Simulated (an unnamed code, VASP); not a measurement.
# SiO2 in two plane-wave programs

Wanted: the spread between two codes on one cell, functional and k mesh. The cell is taken from a series of runs on this material, whose earlier steps may have relaxed, scaled, displaced or heated it; both programs get it as it stands.

Method: plane waves, with VASP 6.6.1 beside it; LDA, in the unnamed code.

### 1. Starting point

Symmetry: Ima2, No. 46, orthorhombic system. Conventional cell: a = 10.217 Å, b = 7.958 Å, c = 4.957 Å, α = 90.00°, β = 90.00°, γ = 90.00°. Nearest to Si lie 4 O at 1.61 to 1.62 Å. Nearest to O lie 2 Si at 1.62 Å. O has 2 Si at 1.62 Å nearest. O has 2 Si at 1.61 Å nearest. Farther neighbours and most contacts between anions are not listed.

Structure file:

```xyz
12
Lattice="-5.1085 3.9790 2.4783 5.1085 -3.9790 2.4783 5.1085 3.9790 -2.4783" Properties=species:S:1:pos:R:3 pbc="T T T"
Si    1.0404    2.8378    2.4782
Si    4.0681    1.1412    0.0000
Si    4.0681    2.8378    2.4783
Si    1.0404    1.1412    0.0000
O     0.8105    1.5167    3.3941
O     4.2980    2.4623    0.9158
O    -0.8105    5.4956    0.9158
O     0.8105    2.4623    0.9158
O     2.5543    3.3784    2.6843
O     2.5543    0.6006    0.2060
O     5.1085    0.0000    0.4674
O     0.0000    0.0000    0.4674
```

### 2. VASP: dielectric response, LDA

The response to a field tests empty states and converges slowly with the mesh.

Lines of VASP's logs that name or quote its potential files are left out.

The input, INCAR:

```
SYSTEM = SiO2
PREC = Accurate
ENCUT = 520
EDIFF = 1E-08
NELM = 120
ISMEAR = 0
SIGMA = 0.01
LREAL = .FALSE.
ALGO = Normal
GGA = CA
NBANDS = 44
LORBIT = 11
LWAVE = .FALSE.
LCHARG = .FALSE.
ISIF = 2
LEPSILON = .TRUE.
LASPH = .TRUE.
GGA_COMPAT = .FALSE.
EFERMI = MIDGAP
KPAR = 2
```

The input, POSCAR:

```
SiO2
1.0
   -5.1085000000      3.9789500000      2.4782500000
    5.1085000000     -3.9789500000      2.4782500000
    5.1085000000      3.9789500000     -2.4782500000
Si O
4 8
Direct
    0.8566000000      0.6018300000      0.4584300000
    0.1434000000      0.3981700000      0.5415700000
    0.8566000000      0.8981700000      0.7547700000
    0.1434000000      0.1018300000      0.2452300000
    0.8753600000      0.7641000000      0.2699200000
    0.4941800000      0.6054400000      0.7300800000
    0.8753600000      0.1054400000      0.6112600000
    0.4941800000      0.2641000000      0.3887400000
    0.9661000000      0.7915700000      0.6745300000
    0.1170400000      0.2915700000      0.3254700000
    0.0943100000      0.5943100000      0.5000000000
    0.0943100000      0.0943100000      0.0000000000
```

The input, KPOINTS:

```
Automatic mesh
0
Gamma
6 6 6
0 0 0
```

PAW data sets: Si and O (LDA family, release 64).

The run is started by

```console
> mpirun -np 2 vasp_std
```

Numbers of over 12 decimals in the logs are rounded to 6 here.

What it wrote:

```text
[banner, memory and clock lines left out]
running    2 mpi-ranks, on    1 nodes
 distrk:  each k-point on    1 cores,    2 groups
 distr:  one band on    1 cores,    1 groups

 POSCAR found type information on POSCAR SiO
 POSCAR found :  2 types and      12 ions
 LDA part: xc-table for (Slater(with rela. corr.)+CA(PZ))
 , standard interpolation
 POSCAR, INCAR and KPOINTS ok, starting setup
 FFT: planning ... GRIDC
 FFT: planning ... GRID_SOFT
 FFT: planning ... GRID
 WAVECAR not read
 entering main loop
       N       E                     dE             d eps       ncg     rms          rms(c)
DAV:   1     0.408697021651E+03    0.40870E+03   -0.31384E+04  4048   0.129E+03
DAV:   2    -0.806873981268E+02   -0.48938E+03   -0.47220E+03  5216   0.306E+02
DAV:   3    -0.116216830449E+03   -0.35529E+02   -0.35343E+02  4976   0.877E+01
DAV:   4    -0.116751739138E+03   -0.53491E+00   -0.53381E+00  5088   0.119E+01
DAV:   5    -0.116762808047E+03   -0.11069E-01   -0.11061E-01  4980   0.166E+00    0.294E+01
DAV:   6    -0.103859493111E+03    0.12903E+02   -0.51174E+01  4772   0.323E+01    0.146E+01
DAV:   7    -0.103642492721E+03    0.21700E+00   -0.14804E+00  4728   0.513E+00    0.516E+00
DAV:   8    -0.103511418834E+03    0.13107E+00   -0.81490E-02  5080   0.172E+00    0.194E+00
DAV:   9    -0.103487536529E+03    0.23882E-01   -0.32481E-02  5144   0.105E+00    0.333E-01
DAV:  10    -0.103491072049E+03   -0.35355E-02   -0.40672E-03  4472   0.320E-01    0.135E-01
DAV:  11    -0.103492741426E+03   -0.16694E-02   -0.25245E-03  4696   0.274E-01    0.839E-02
DAV:  12    -0.103492854261E+03   -0.11283E-03   -0.28978E-04  4992   0.906E-02    0.512E-02
DAV:  13    -0.103492982173E+03   -0.12791E-03   -0.16144E-04  4472   0.631E-02    0.223E-02
DAV:  14    -0.103492998008E+03   -0.15836E-04   -0.17324E-05  4856   0.277E-02    0.748E-03
DAV:  15    -0.103493000179E+03   -0.21703E-05   -0.52926E-06  4752   0.125E-02    0.439E-03
DAV:  16    -0.103493000526E+03   -0.34777E-06   -0.14104E-06  4896   0.578E-03    0.109E-03
DAV:  17    -0.103493000549E+03   -0.22741E-07   -0.75453E-08  4880   0.133E-03    0.608E-04
DAV:  18    -0.103493000560E+03   -0.10968E-07   -0.67922E-09  3272   0.430E-04    0.345E-04
DAV:  19    -0.103493000560E+03   -0.33924E-09   -0.76930E-09  3344   0.471E-04
   1 F= -.10349300E+03 E0= -.10349300E+03  d E =0.000000E+00
 Linear response reoptimize wavefunctions to high precision
DAV:   1    -0.103493000561E+03   -0.10095E-09   -0.95813E-10  3080   0.155E-04
DAV:   2    -0.103493000560E+03    0.64574E-10   -0.17120E-10  2576   0.601E-05
 Linear response G [H, r] |phi>, progress :
  Direction:   1
       N       E                     dE             d eps       ncg     rms
RMM:   1    -0.241620126763E+03   -0.24162E+03    0.23834E+02  9116   0.957E+01
RMM:   2    -0.229370291408E+03    0.12250E+02   -0.15283E+01  7014   0.185E+01
RMM:   3    -0.229527535859E+03   -0.15724E+00   -0.31900E-01  7333   0.252E+00
RMM:   4    -0.229536787276E+03   -0.92514E-02   -0.73803E-03  7642   0.459E-01
RMM:   5    -0.229537447697E+03   -0.66042E-03    0.16356E-04  7686   0.874E-02
RMM:   6    -0.229537520150E+03   -0.72453E-04    0.11603E-04  7704   0.188E-02
RMM:   7    -0.229537531209E+03   -0.11060E-04    0.33148E-05  7726   0.651E-03
RMM:   8    -0.229537533425E+03   -0.22160E-05    0.12564E-05  7756   0.422E-03
RMM:   9    -0.229537533809E+03   -0.38374E-06    0.69608E-06  7578   0.386E-03
RMM:  10    -0.229537534360E+03   -0.55079E-06   -0.77416E-06  7410   0.382E-03
RMM:  11    -0.229537535043E+03   -0.68284E-06   -0.78063E-05  7419   0.382E-03
RMM:  12    -0.229537536428E+03   -0.13853E-05   -0.21097E-05  7400   0.385E-03
 Linear response G [H, r] |phi>, progress :
  Direction:   2
       N       E                     dE             d eps       ncg     rms
RMM:   1    -0.240667260678E+03   -0.24067E+03    0.26164E+02  9155   0.966E+01
RMM:   2    -0.229431462793E+03    0.11236E+02   -0.15920E+01  7120   0.188E+01
RMM:   3    -0.229586504419E+03   -0.15504E+00   -0.36348E-01  7350   0.257E+00
RMM:   4    -0.229593519531E+03   -0.70151E-02   -0.14987E-02  7675   0.467E-01
RMM:   5    -0.229593534576E+03   -0.15046E-04   -0.10874E-03  7683   0.888E-02
RMM:   6    -0.229593515143E+03    0.19433E-04   -0.23025E-04  7729   0.193E-02
RMM:   7    -0.229593508238E+03    0.69055E-05   -0.13527E-04  7779   0.691E-03
RMM:   8    -0.229593508319E+03   -0.81199E-07   -0.13358E-04  7809   0.464E-03
RMM:   9    -0.229593507988E+03    0.33136E-06   -0.14708E-04  7667   0.427E-03
RMM:  10    -0.229593507337E+03    0.65024E-06   -0.84074E-05  7539   0.422E-03
RMM:  11    -0.229593506801E+03    0.53642E-06   -0.78119E-05  7540   0.422E-03
 Linear response G [H, r] |phi>, progress :
  Direction:   3
       N       E                     dE             d eps       ncg     rms
RMM:   1    -0.240760151211E+03   -0.24076E+03    0.25012E+02  9116   0.962E+01
RMM:   2    -0.229343490468E+03    0.11417E+02   -0.14963E+01  7097   0.184E+01
RMM:   3    -0.229488653240E+03   -0.14516E+00   -0.32750E-01  7358   0.247E+00
RMM:   4    -0.229496095862E+03   -0.74426E-02   -0.94865E-03  7658   0.441E-01
RMM:   5    -0.229496423754E+03   -0.32789E-03   -0.28642E-04  7678   0.849E-02
RMM:   6    -0.229496457681E+03   -0.33927E-04   -0.17665E-05  7713   0.187E-02
RMM:   7    -0.229496462489E+03   -0.48083E-05   -0.41381E-05  7737   0.659E-03
[...]
RMM:   1    -0.674028787128E+00   -0.67403E+00   -0.17403E+00  7445   0.295E+00
RMM:   2    -0.679000208757E+00   -0.49714E-02   -0.16580E-02  7267   0.501E-01
RMM:   3    -0.679184550546E+00   -0.18434E-03   -0.33951E-04  7489   0.644E-02
RMM:   4    -0.679192958816E+00   -0.84083E-05   -0.13308E-05  7619   0.117E-02
RMM:   5    -0.679193290477E+00   -0.33166E-06   -0.86554E-07  7654   0.262E-03
RMM:   6    -0.679193312402E+00   -0.21925E-07   -0.11600E-07  7412   0.697E-04
RMM:   7    -0.679193313842E+00   -0.14398E-08   -0.77092E-08  6537   0.325E-04
 change of polarisation eV/A/(eV/A) component  2 :     0.009     1.358    -0.005
 dielectric tensor                  component  2 :     0.008     2.220    -0.004
 Linear response to external field (no local field effect), progress :
  Direction:   3
       N       E                     dE             d eps       ncg     rms          rms(c)
RMM:   1    -0.687336720061E+00   -0.68734E+00   -0.18123E+00  7424   0.297E+00
RMM:   2    -0.692186209244E+00   -0.48495E-02   -0.17153E-02  7312   0.504E-01
RMM:   3    -0.692391177761E+00   -0.20497E-03   -0.35506E-04  7492   0.649E-02
RMM:   4    -0.692399774290E+00   -0.85965E-05   -0.14259E-05  7618   0.118E-02
RMM:   5    -0.692400118258E+00   -0.34397E-06   -0.81467E-07  7648   0.262E-03
RMM:   6    -0.692400139981E+00   -0.21723E-07   -0.10447E-07  7434   0.690E-04
RMM:   7    -0.692400141287E+00   -0.13066E-08   -0.67531E-08  6521   0.316E-04
 change of polarisation eV/A/(eV/A) component  3 :    -0.008    -0.005     1.385
 dielectric tensor                  component  3 :    -0.007    -0.004     2.244
 Linear response to external field, progress :
  Direction:   1
       N       E                     dE             d eps       ncg     rms          rms(c)
RMM:   1    -0.675733692953E+00   -0.67573E+00   -0.17568E+00 11010   0.291E+00
RMM:   2    -0.680540167922E+00   -0.48065E-02   -0.16042E-02 10701   0.491E-01    0.146E+00
RMM:   3    -0.633431925186E+00    0.47108E-01   -0.40821E-02 10996   0.828E-01    0.811E-01
RMM:   4    -0.633792328485E+00   -0.36040E-03   -0.28550E-02 11273   0.698E-01    0.181E-01
RMM:   5    -0.643447268017E+00   -0.96549E-02   -0.26825E-03 11306   0.229E-01    0.883E-02
RMM:   6    -0.645686348412E+00   -0.22391E-02   -0.10441E-04 10513   0.108E-01    0.246E-02
RMM:   7    -0.646665388380E+00   -0.97904E-03    0.18401E-04 11261   0.308E-02    0.157E-02
RMM:   8    -0.646783183989E+00   -0.11780E-03    0.83176E-05 10905   0.213E-02    0.356E-03
RMM:   9    -0.646764015609E+00    0.19168E-04    0.24492E-05 11273   0.496E-03    0.154E-03
RMM:  10    -0.646740579552E+00    0.23436E-04    0.98676E-06 10618   0.207E-03    0.448E-04
RMM:  11    -0.646745100667E+00   -0.45211E-05    0.30281E-06 11318   0.698E-04    0.153E-04
RMM:  12    -0.646747773071E+00   -0.26724E-05    0.20466E-06 10901   0.321E-04    0.433E-05
RMM:  13    -0.646746899803E+00    0.87327E-06    0.20469E-06  9071   0.217E-04    0.183E-05
RMM:  14    -0.646747419256E+00   -0.51945E-06    0.20922E-06  8665   0.210E-04    0.416E-06
 change of polarisation eV/A/(eV/A) component  1 :     1.207     0.009    -0.000
 dielectric tensor                  component  1 :     2.084     0.008    -0.000
 Linear response to external field, progress :
  Direction:   2
       N       E                     dE             d eps       ncg     rms          rms(c)
RMM:   1    -0.674028787128E+00   -0.67403E+00   -0.17403E+00 11008   0.295E+00
RMM:   2    -0.679000173894E+00   -0.49714E-02   -0.16580E-02 10778   0.501E-01    0.161E+00
RMM:   3    -0.607668945154E+00    0.71331E-01   -0.16835E-01 11225   0.139E+00    0.816E-01
RMM:   4    -0.595282475419E+00    0.12386E-01   -0.18424E-02 11171   0.602E-01    0.363E-01
RMM:   5    -0.607090237475E+00   -0.11808E-01   -0.19131E-02 11355   0.485E-01    0.102E-01
RMM:   6    -0.610256556814E+00   -0.31663E-02   -0.43185E-03 10916   0.144E-01    0.470E-02
RMM:   7    -0.610478432571E+00   -0.22188E-03    0.69920E-04 11229   0.576E-02    0.161E-02
RMM:   8    -0.610629065300E+00   -0.15063E-03    0.26042E-04 11049   0.175E-02    0.666E-03
RMM:   9    -0.610687797438E+00   -0.58732E-04    0.93288E-06 11277   0.687E-03    0.287E-03
RMM:  10    -0.610674751535E+00    0.13046E-04   -0.71422E-05 11183   0.360E-03    0.788E-04
RMM:  11    -0.610671275525E+00    0.34760E-05   -0.16087E-05 11343   0.934E-04    0.363E-04
RMM:  12    -0.610669232703E+00    0.20428E-05   -0.67192E-06 11141   0.499E-04    0.109E-04
RMM:  13    -0.610668739558E+00    0.49315E-06   -0.56256E-06 10892   0.309E-04    0.469E-05
RMM:  14    -0.610668594299E+00    0.14526E-06   -0.85084E-06  9495   0.230E-04    0.164E-05
RMM:  15    -0.610668492765E+00    0.10153E-06   -0.87740E-06  8149   0.207E-04    0.521E-06
 change of polarisation eV/A/(eV/A) component  2 :     0.009     1.139    -0.000
 dielectric tensor                  component  2 :     0.008     2.023    -0.000
 Linear response to external field, progress :
  Direction:   3
       N       E                     dE             d eps       ncg     rms          rms(c)
RMM:   1    -0.687336720061E+00   -0.68734E+00   -0.18123E+00  7424   0.297E+00
RMM:   2    -0.692186209117E+00   -0.48495E-02   -0.17153E-02  7312   0.504E-01    0.154E+00
RMM:   3    -0.648011341081E+00    0.44175E-01   -0.88243E-02  7547   0.112E+00    0.826E-01
RMM:   4    -0.649590633323E+00   -0.15793E-02   -0.12934E-02  7269   0.515E-01    0.349E-01
RMM:   5    -0.666019204298E+00   -0.16429E-01   -0.74518E-03  7659   0.353E-01    0.637E-02
RMM:   6    -0.668652748164E+00   -0.26335E-02   -0.68512E-04  7478   0.861E-02    0.301E-02
RMM:   7    -0.669075959907E+00   -0.42321E-03    0.17829E-05  7616   0.359E-02    0.733E-03
RMM:   8    -0.669347981649E+00   -0.27202E-03    0.20129E-05  7378   0.811E-03    0.273E-03
RMM:   9    -0.669383165039E+00   -0.35183E-04    0.81452E-09  7618   0.282E-03    0.994E-04
RMM:  10    -0.669366345681E+00    0.16819E-04   -0.10308E-06  7462   0.120E-03    0.180E-04
RMM:  11    -0.669371126317E+00   -0.47806E-05   -0.20104E-07  7688   0.440E-04    0.156E-04
RMM:  12    -0.669370789035E+00    0.33728E-06    0.13491E-06  7409   0.325E-04    0.471E-05
RMM:  13    -0.669370654195E+00    0.13484E-06    0.11122E-06  6220   0.229E-04    0.193E-05
RMM:  14    -0.669370564308E+00    0.89887E-07    0.11448E-06  5900   0.220E-04    0.732E-06
 change of polarisation eV/A/(eV/A) component  3 :    -0.007    -0.005     1.249
 dielectric tensor                  component  3 :    -0.007    -0.004     2.122
 Born effective charges drift removed
```

Parts of OUTCAR (step 2):

```text
ion  position               nearest neighbor table
   1  0.857  0.602  0.458-  11 1.61   9 1.62   8 1.62   5 1.62   4 3.00   4 3.00   3 3.03   2 3.09

  LATTYP: Found a body centered orthorhombic cell.
 ALAT       =     4.9565000000
 B/A-ratio  =     1.6055482699
 C/A-ratio  =     2.0613336023

 Subroutine GETGRP returns: Found  4 space group operations
 (whereof  2 operations were pure point group operations)

The static configuration has the point symmetry C_2 .
 The point group associated with its full space group is C_2v.

 Found     46 irreducible k-points:

   k-points           NKPTS =     46   k-points in BZ     NKDIM =     46   number of bands    NBANDS=     44

   dimension x,y,z NGX =    54 NGY =   54 NGZ =   54
   dimension x,y,z NGXF=   108 NGYF=  108 NGZF=  108

   ENCUT  =  520.0 eV  38.22 Ry    6.18 a.u.  12.89 12.89 12.89*2*pi/ulx,y,z

   NELECT =      64.0000    total number of electrons

 k-points in reciprocal lattice and weights: Automatic mesh
   0.00000000  0.00000000  0.00000000       0.005
   0.16666667  0.00000000  0.00000000       0.019
   0.33333333  0.00000000 -0.00000000       0.019
   0.50000000  0.00000000 -0.00000000       0.009
  -0.00000000  0.16666667  0.00000000       0.019
   0.16666667  0.16666667  0.00000000       0.037
   0.33333333  0.16666667 -0.00000000       0.037
   0.50000000  0.16666667  0.00000000       0.037
  -0.33333333  0.16666667  0.00000000       0.037
[...]
-0.33333333 -0.33333333  0.33333333       0.009
   0.50000000  0.50000000  0.50000000       0.005

 average (electrostatic) potential at core
       1 -90.4753       2 -90.4753       3 -90.4753       4 -90.4753       5 -75.8075
       6 -75.8075       7 -75.8075       8 -75.8075       9 -75.8017      10 -75.8017
      11 -75.8372      12 -75.8372

  Total       -2.1594785     -1.6168109     -2.9610459      0.0000000      0.0000000      0.0000000
  in kB      -17.1708773    -12.8559103    -23.5444601      0.0000000      0.0000000      0.0000000
  external PRESSURE =     -17.8570825 kB  Pullay stress =       0.0000000 kB

  energy-cutoff  :      520.00
  volume of cell :      201.50
      direct lattice vectors                 reciprocal lattice vectors
    -5.108500000  3.978950000  2.478250000     0.000000000  0.125661293  0.201755271
     5.108500000 -3.978950000  2.478250000     0.097876089  0.000000000  0.201755271
     5.108500000  3.978950000 -2.478250000     0.097876089  0.125661293  0.000000000

 POSITION                                       TOTAL-FORCE (eV/Angst)
 -----------------------------------------------------------------------------------
      1.04040      2.83779      2.47825        -0.167464      0.133080     -0.006579
      4.06810      1.14116      0.00000         0.167464     -0.133080     -0.006579
      4.06810      2.83779      2.47825         0.167464      0.133080     -0.006579
      1.04040      1.14116      0.00000        -0.167464     -0.133080     -0.006579
      0.81051      1.51670      3.39406         0.029062      0.193630      0.210893
      4.29799      2.46225      0.91581        -0.029062     -0.193630      0.210893
     -0.81051      5.49565      0.91581        -0.029062      0.193630      0.210893
      0.81051      2.46225      0.91581         0.029062     -0.193630      0.210893
      2.55425      3.37837      2.68429        -0.000000     -0.063726      0.020418
      2.55425      0.60058      0.20604        -0.000000      0.063726      0.020418
      5.10850      0.00000      0.46745         0.000000      0.000000     -0.429046
      0.00000      0.00000      0.46745         0.000000      0.000000     -0.429046
 -----------------------------------------------------------------------------------
    total drift:                                0.000003      0.000002      0.000301

 MACROSCOPIC STATIC DIELECTRIC TENSOR (including local field effects in DFT)
 ------------------------------------------------------
           2.083837     0.000000     0.000000
           0.000000     2.022513     0.000000
           0.000000     0.000000     2.121768
 ------------------------------------------------------

 PIEZOELECTRIC TENSOR (including local field effects)  for field in x, y, z        (C/m^2)
          XX          YY          ZZ          XY          YZ          ZX
  --------------------------------------------------------------------------------
  x     0.00000     0.00000     0.00000     0.00000     0.00000    -0.10496
  y     0.00000     0.00000     0.00000     0.00000    -0.16033     0.00000
  z    -0.04632    -0.19924     0.22543     0.00000     0.00000     0.00000

 BORN EFFECTIVE CHARGES (including local field effects) (in |e|, cummulative output)
 ---------------------------------------------------------------------------------
 ion    1
    1     3.27587    -0.41679    -0.10951
    2    -0.58064     2.98103     0.32732
    3     0.02046    -0.33651     3.27501
 ion    2
    1     3.27587    -0.41679     0.10951
    2    -0.58064     2.98103    -0.32732
    3    -0.02046     0.33651     3.27501
 ion    3
    1     3.27587     0.41679     0.10951
    2     0.58064     2.98103     0.32732
    3    -0.02046    -0.33651     3.27501
 ion    4
    1     3.27587     0.41679    -0.10951
    2     0.58064     2.98103    -0.32732
    3     0.02046     0.33651     3.27501
 ion    5
    1    -1.05427    -0.07944     0.00603
    2    -0.07937    -1.45301     0.69132
    3    -0.00575     0.73596    -2.21263
 ion    6
    1    -1.05427    -0.07944    -0.00603
    2    -0.07937    -1.45301    -0.69132
    3     0.00575    -0.73596    -2.21263
 ion    7
    1    -1.05427     0.07944    -0.00603
    2     0.07937    -1.45301     0.69132
    3     0.00575     0.73596    -2.21263
 ion    8
    1    -1.05427     0.07944     0.00603
    2     0.07937    -1.45301    -0.69132
    3    -0.00575    -0.73596    -2.21263
 ion    9
    1    -2.62040     0.00000     0.00000
    2     0.00000    -1.01589    -0.05121
    3     0.00000     0.05750    -1.07647
 ion   10
    1    -2.62040     0.00000     0.00000
    2     0.00000    -1.01589     0.05121
    3     0.00000    -0.05750    -1.07647
 ion   11
    1    -1.82281     1.14231     0.00000
    2     1.13893    -2.04015     0.00000
    3     0.00000     0.00000    -1.04831
 ion   12
    1    -1.82281    -1.14231     0.00000
    2    -1.13893    -2.04015     0.00000
    3     0.00000     0.00000    -1.04831
```

[end of part 1 of 2]

[Lines on the potential files, build, host, timing and source positions are cut from VASP's logs without a mark.]

[Logs are printed without paths, hosts, clocks, repeated set-up lines and the standing remarks that a program may print on its own settings, such as how far it seeks lower states.]

[Hosts, paths, dates, database ids (printed as entryN), source tags and the programs' standing remarks are cut or masked in the printed files.]

[VASP runs that did not converge can be left out without a line of their own.]
